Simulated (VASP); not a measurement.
# FeBiO3: structure and properties in VASP, part 9 of 11

Aim: relax FeBiO3 with LDA + U, compute its properties on that cell and hold them against experiment. The start is a cell from a database of measured crystal structures.

VASP 6.6.1; LDA, DFT+U (Fe d 5 eV), spin-polarised from a ferromagnetic start; plane waves and PAW (Fe, Bi_d, O).

Still holding for the runs below: The magnetic state follows from one typed start and may not be the lowest. Spin-orbit coupling is off here; with elements this heavy it splits and shifts levels by tenths of an eV or more. The valence top and the conduction bottom belong to opposite spins.

So far, gap on the k-mesh (eV): step 2 (full relaxation (LDA + U)) 1.41; step 3 (second relaxation) 1.41; step 4 (single point with fields (LDA + U)) 1.41; step 6 (total and projected DOS (LDA + U)) 1.40; step 8 (independent-particle dielectric function (LDA + U)) 1.40. The relaxed cell has a = 5.501, c = 13.543 Å (conventional setting).

### 9. Optical spectrum (LDA + U)

LOPTICS sums transitions from filled to empty bands. The mesh is finer than in the run before.

INCAR reads:

```
SYSTEM = FeBiO3
PREC = Accurate
ENCUT = 520
EDIFF = 1E-06
NELM = 100
ISMEAR = 0
SIGMA = 0.05
LREAL = .FALSE.
ALGO = Normal
GGA = CA
NBANDS = 121
ISPIN = 2
MAGMOM = 4.35 4.35 0.019 0.019 0.186 0.186 0.186 0.186 0.186 0.186
LDAU = .TRUE.
LDAUTYPE = 2
LDAUL = 2 -1 -1
LDAUU = 5 0 0
LDAUJ = 0 0 0
LDAUPRINT = 1
LASPH = .TRUE.
LMAXMIX = 4
LORBIT = 11
LWAVE = .FALSE.
LCHARG = .FALSE.
KPAR = 8
LOPTICS = .TRUE.
NEDOS = 1500
CSHIFT = 0.1
```

POSCAR reads:

```
FeBiO3
1.0
    2.7504224787      1.5879571585      4.5143035215
   -2.7504224787      1.5879571585      4.5143035215
    0.0000000000     -3.1759143169      4.5143035215
Fe Bi O
2 2 6
Direct
    0.2217903325      0.2217903325      0.2217903325
    0.7217903325      0.7217903325      0.7217903325
    0.9953359367      0.9953359367      0.9953359367
    0.4953359367      0.4953359367      0.4953359367
    0.3919363528      0.5364934823      0.9385438958
    0.9385438958      0.3919363528      0.5364934823
    0.5364934823      0.9385438958      0.3919363528
    0.4385438958      0.0364934823      0.8919363528
    0.0364934823      0.8919363528      0.4385438958
    0.8919363528      0.4385438958      0.0364934823
```

KPOINTS reads:

```
Automatic mesh
0
Gamma
9 9 9
0 0 0
```

Potentials, in the order of the species: Fe, Bi_d and O (LDA family, release 64).

On the command line:

```console
$ mpirun -np 8 vasp_std
```

The log of the run:

```text
[... set-up lines as in an earlier step ...]
 entering main loop
       N       E                     dE             d eps       ncg     rms          rms(c)
DAV:   1     0.982214096586E+03    0.98221E+03   -0.27876E+04 42470   0.856E+02
DAV:   2     0.943661945318E+02   -0.88785E+03   -0.75713E+03 41348   0.279E+02
DAV:   3    -0.778031678713E+02   -0.17217E+03   -0.16043E+03 45457   0.118E+02
DAV:   4    -0.865160623879E+02   -0.87129E+01   -0.86570E+01 48311   0.277E+01
DAV:   5    -0.866771995318E+02   -0.16114E+00   -0.16104E+00 56960   0.371E+00    0.426E+01
DAV:   6    -0.700289909637E+02    0.16648E+02   -0.12355E+01 60841   0.549E+01    0.671E+01
DAV:   7    -0.697784998266E+02    0.25049E+00   -0.56435E+00 50670   0.142E+01    0.307E+01
DAV:   8    -0.695137468654E+02    0.26475E+00   -0.79608E-01 56272   0.278E+00    0.211E+01
DAV:   9    -0.693915942246E+02    0.12215E+00   -0.20759E-01 54216   0.289E+00    0.935E+00
DAV:  10    -0.693994611407E+02   -0.78669E-02   -0.38614E-02 49904   0.177E+00    0.242E+00
DAV:  11    -0.693942035056E+02    0.52576E-02   -0.60540E-03 58135   0.757E-01    0.148E+00
DAV:  12    -0.693940885648E+02    0.11494E-03   -0.37585E-03 56575   0.262E-01    0.883E-01
DAV:  13    -0.693943424693E+02   -0.25390E-03   -0.14807E-03 50565   0.123E-01    0.456E-01
DAV:  14    -0.693941289020E+02    0.21357E-03   -0.24981E-04 53415   0.193E-01    0.953E-02
DAV:  15    -0.693941172972E+02    0.11605E-04   -0.52306E-05 59886   0.404E-02    0.516E-02
DAV:  16    -0.693941164183E+02    0.87890E-06   -0.12656E-05 54512   0.119E-02    0.443E-02
DAV:  17    -0.693941165676E+02   -0.14933E-06   -0.13835E-06 34616   0.406E-03
   1 F= -.69394117E+02 E0= -.69394117E+02  d E =-.715314E-12  mag=    10.0000
 optical routines
 imaginary and real dielectric function
 recalculating local potential from charge density
 direction            1
 direction            2
 direction            3
```

It took 4.1 min on 8 MPI ranks of Intel Xeon 6975P-C (Granite Rapids), shared host; peak memory 25 GiB.

Parts of OUTCAR (step 9):

```text
   k-points           NKPTS =     85   k-points in BZ     NKDIM =     85   number of bands    NBANDS=    121

   NELECT =      82.0000    total number of electrons

atom =   1  type =  1  l = 2

 onsite density matrix

spin component  1

spin component  2

  0.1593 -0.0437  0.0000 -0.0713  0.0000
 -0.0437  0.2036 -0.0000  0.0000 -0.0713
  0.0000 -0.0000  0.0922  0.0000  0.0000
 -0.0713  0.0000  0.0000  0.2036  0.0437
  0.0000 -0.0713  0.0000  0.0437  0.1593

 occupancies and eigenvectors

  o =  0.0922  v =  0.0000  0.0000  0.0000  0.0000  0.0000 -0.0000 -0.0000  1.0000  0.0000 -0.0000      0.0000  0.0000  0.0000  0.0000  0.0000  0.0000  0.0000  0.0000  0.0000  0.0000
  o =  0.0950  v =  0.0000  0.0000  0.0000  0.0000  0.0000  0.1855  0.5804  0.0000 -0.1879  0.7703      0.0000  0.0000  0.0000  0.0000  0.0000  0.0000  0.0000  0.0000  0.0000  0.0000
  o =  0.0950  v =  0.0000  0.0000  0.0000  0.0000  0.0000  0.7703  0.1879  0.0000  0.5804 -0.1855      0.0000  0.0000  0.0000  0.0000  0.0000  0.0000  0.0000  0.0000  0.0000  0.0000
  o =  0.2679  v =  0.0000  0.0000  0.0000  0.0000  0.0000 -0.5785  0.1776  0.0000  0.7722  0.1938      0.0000  0.0000  0.0000  0.0000  0.0000  0.0000  0.0000  0.0000  0.0000  0.0000
  o =  0.2679  v =  0.0000  0.0000  0.0000  0.0000  0.0000  0.1938 -0.7722  0.0000  0.1776  0.5785      0.0000  0.0000  0.0000  0.0000  0.0000  0.0000  0.0000  0.0000  0.0000  0.0000
  o =  0.9860  v =  0.2454  0.5611 -0.0000 -0.2465  0.7512  0.0000  0.0000  0.0000  0.0000  0.0000      0.0000  0.0000  0.0000  0.0000  0.0000  0.0000  0.0000  0.0000  0.0000  0.0000
  o =  0.9860  v =  0.7512  0.2465 -0.0000  0.5611 -0.2454  0.0000  0.0000  0.0000  0.0000  0.0000      0.0000  0.0000  0.0000  0.0000  0.0000  0.0000  0.0000  0.0000  0.0000  0.0000
  o =  0.9861  v =  0.0000  0.0000  1.0000 -0.0000  0.0000  0.0000  0.0000  0.0000  0.0000  0.0000      0.0000  0.0000  0.0000  0.0000  0.0000  0.0000  0.0000  0.0000  0.0000  0.0000
  o =  1.0791  v = -0.5576  0.2349  0.0000  0.7545  0.2542  0.0000  0.0000  0.0000  0.0000  0.0000      0.0000  0.0000  0.0000  0.0000  0.0000  0.0000  0.0000  0.0000  0.0000  0.0000
  o =  1.0791  v =  0.2542 -0.7545 -0.0000  0.2349  0.5576  0.0000  0.0000  0.0000  0.0000  0.0000      0.0000  0.0000  0.0000  0.0000  0.0000  0.0000  0.0000  0.0000  0.0000  0.0000

atom =   2  type =  1  l = 2

 onsite density matrix

spin component  1

spin component  2

  0.1593  0.0437 -0.0000 -0.0713 -0.0000
  0.0437  0.2036 -0.0000 -0.0000 -0.0713
 -0.0000 -0.0000  0.0922 -0.0000  0.0000
 -0.0713 -0.0000 -0.0000  0.2036 -0.0437
 -0.0000 -0.0713  0.0000 -0.0437  0.1593

 occupancies and eigenvectors

  o =  0.0922  v =  0.0000  0.0000  0.0000  0.0000  0.0000  0.0000 -0.0000  1.0000 -0.0000 -0.0000      0.0000  0.0000  0.0000  0.0000  0.0000  0.0000  0.0000  0.0000  0.0000  0.0000
  o =  0.0950  v =  0.0000  0.0000  0.0000  0.0000  0.0000  0.1852 -0.5804 -0.0000 -0.1881 -0.7704      0.0000  0.0000  0.0000  0.0000  0.0000  0.0000  0.0000  0.0000  0.0000  0.0000
  o =  0.0950  v =  0.0000  0.0000  0.0000  0.0000  0.0000  0.7704 -0.1881 -0.0000  0.5804  0.1852      0.0000  0.0000  0.0000  0.0000  0.0000  0.0000  0.0000  0.0000  0.0000  0.0000
  o =  0.2679  v =  0.0000  0.0000  0.0000  0.0000  0.0000 -0.5785 -0.1777 -0.0000  0.7722 -0.1938      0.0000  0.0000  0.0000  0.0000  0.0000  0.0000  0.0000  0.0000  0.0000  0.0000
  o =  0.2679  v =  0.0000  0.0000  0.0000  0.0000  0.0000  0.1938  0.7722 -0.0000  0.1777 -0.5785      0.0000  0.0000  0.0000  0.0000  0.0000  0.0000  0.0000  0.0000  0.0000  0.0000
  o =  0.9860  v =  0.2453 -0.5610  0.0000 -0.2465 -0.7512  0.0000  0.0000  0.0000  0.0000  0.0000      0.0000  0.0000  0.0000  0.0000  0.0000  0.0000  0.0000  0.0000  0.0000  0.0000
  o =  0.9860  v =  0.7512 -0.2465  0.0000  0.5610  0.2453  0.0000  0.0000  0.0000  0.0000  0.0000      0.0000  0.0000  0.0000  0.0000  0.0000  0.0000  0.0000  0.0000  0.0000  0.0000
  o =  0.9861  v = -0.0000  0.0000  1.0000  0.0000  0.0000  0.0000  0.0000  0.0000  0.0000  0.0000      0.0000  0.0000  0.0000  0.0000  0.0000  0.0000  0.0000  0.0000  0.0000  0.0000
  o =  1.0791  v = -0.5576 -0.2349 -0.0000  0.7545 -0.2543  0.0000  0.0000  0.0000  0.0000  0.0000      0.0000  0.0000  0.0000  0.0000  0.0000  0.0000  0.0000  0.0000  0.0000  0.0000
  o =  1.0791  v =  0.2543  0.7545  0.0000  0.2349 -0.5576  0.0000  0.0000  0.0000  0.0000  0.0000      0.0000  0.0000  0.0000  0.0000  0.0000  0.0000  0.0000  0.0000  0.0000  0.0000

 E-fermi :   6.5725

 k-point     2 :       0.1111    0.0000    0.0000
  band No.  band energies     occupation
    ...
     42       4.9252      1.00000
     43       5.2171      1.00000
     44       5.3939      1.00000
     45       6.2748      1.00000
     46       6.2889      1.00000
     47      11.2743      0.00000
     48      11.4233      0.00000
     49      12.0738      0.00000
     50      12.1425      0.00000
     51      12.3033      0.00000
    ...

 k-point     3 :       0.2222   -0.0000   -0.0000
  band No.  band energies     occupation
    ...
     42       5.0146      1.00000
     43       5.3573      1.00000
     44       5.5003      1.00000
     45       6.1013      1.00000
     46       6.1076      1.00000
     47      10.6810      0.00000
     48      10.9714      0.00000
     49      11.8199      0.00000
     50      11.8301      0.00000
     51      12.1273      0.00000
    ...

  Total        0.0295546      0.0295546      0.1254123      0.0000000      0.0000000     -0.0000000
  in kB        0.4002724      0.4002724      1.6985190      0.0000000      0.0000000     -0.0000000
  external PRESSURE =       0.8330213 kB  Pullay stress =       0.0000000 kB

 POSITION                                       TOTAL-FORCE (eV/Angst)
 -----------------------------------------------------------------------------------
      0.00000      0.00000      3.00369         0.000000      0.000000      0.009296
      0.00000      0.00000      9.77514         0.000000      0.000000      0.009296
      0.00000      0.00000     13.47975         0.000000      0.000000      0.003977
      0.00000      0.00000      6.70829         0.000000      0.000000      0.003977
     -0.39759     -1.50643      8.42809        -0.003776     -0.006834     -0.004424
      1.50340      0.40889      8.42809         0.007806      0.000147     -0.004424
     -1.10581      1.09754      8.42809        -0.004030      0.006687     -0.004424
      1.10581     -2.07837      6.17093         0.004030      0.006687     -0.004424
     -2.35283      0.08153      6.17093         0.003776     -0.006834     -0.004424
      1.24702      1.99685      6.17093        -0.007806      0.000147     -0.004424
 -----------------------------------------------------------------------------------
    total drift:                               -0.000000     -0.000001     -0.000246

  FREE ENERGIE OF THE ION-ELECTRON SYSTEM (eV)
  ---------------------------------------------------
  free  energy   TOTEN  =       -69.3941165676 eV

  energy  without entropy=      -69.3941165676  energy(sigma->0) =      -69.39411657

[... 16 parts as in an earlier step ...]

[... 9 further parts left out ...]
```

This step gave:

```
irreducible k-points                            : 85
Fermi energy                                    : 6.572 eV
pressure                                        : 0.08330 GPa
conduction bottom at k                          : 0.1111, 0.1111, 0
least direct gap on the k-mesh, within one spin : 1.955 eV
gap on the k-mesh                               : 1.399 eV
```

Table of imaginary dielectric function by photon energy; read off at these points:

```
photon energy (eV)     xx      zz
               0.0      0       0
               1.0  0.105  0.0798
               2.0   1.53    1.18
               3.0   4.75    3.16
               4.0   9.04    7.28
               5.0   8.02    7.04
               5.6   9.20    7.11
               6.0   9.13    8.43
               6.3   7.96    8.71
               7.0   6.09    6.59
               8.0   3.24    3.93
               9.0   2.04    1.91
              10.0   1.38    1.69
              11.0   1.44    1.65
              12.0   1.99    2.04
              13.0   2.28    2.40
              14.0   2.94    2.54
              14.9   3.27    2.67
              15.0   3.20    2.73
              16.0   2.47    2.40
              17.0   1.73    1.88
              18.0   1.37    1.34
              19.0  0.997    1.01
              20.0  0.760   0.763
              21.0  0.604   0.694
              22.0  0.560   0.561
              23.0  0.495   0.511
              24.0  0.512   0.549
```

Table of real dielectric function by photon energy:

| photon energy (eV) | xx | zz |
| --- | --- | --- |
| 0 | 8.33 | 7.54 |
| 1 | 8.80 | 7.90 |
| 2 | 11.5 | 9.76 |
| 3 | 10.3 | 10.8 |
| 4 | 7.29 | 6.78 |
| 5 | 3.91 | 4.46 |
| 6 | 1.19 | 3.60 |
| 7 | -0.826 | -0.0422 |
| 8 | -1.66 | -1.81 |
| 9 | -0.637 | -0.604 |
| 10 | 0.631 | 0.735 |
| 11 | 1.20 | 1.20 |
| 12 | 1.43 | 1.24 |
| 13 | 1.74 | 1.36 |
| 14 | 1.11 | 0.708 |
| 15 | 0.228 | 0.550 |
| 16 | -0.535 | -0.261 |
| 17 | -0.515 | -0.385 |
| 18 | -0.375 | -0.422 |
| 19 | -0.281 | -0.256 |
| 20 | -0.0995 | -0.0306 |
| 21 | 0.0632 | 0.0970 |
| 22 | 0.229 | 0.246 |
| 23 | 0.358 | 0.410 |
| 24 | 0.502 | 0.526 |

The value for the gap on the k-mesh stays at 1.40 eV, as in step 8 (changed since: k-mesh 9×9×9).

[end of part 9 of 11]

[Lines on the potential files, build, host, timing and source positions are cut from VASP's logs without a mark.]

[Logs are printed without paths, hosts, clocks, repeated set-up lines and the standing remarks that a program may print on its own settings, such as how far it seeks lower states.]

[Hosts, paths, dates, database ids (printed as entryN), source tags and the programs' standing remarks are cut or masked in the printed files.]

[A measured line is paired with the nearest computed mode of its activity, which favours agreement.]

[In band tables of VASP the shares of atoms and orbitals are scaled to a sum of 1 inside the atoms' spheres.]
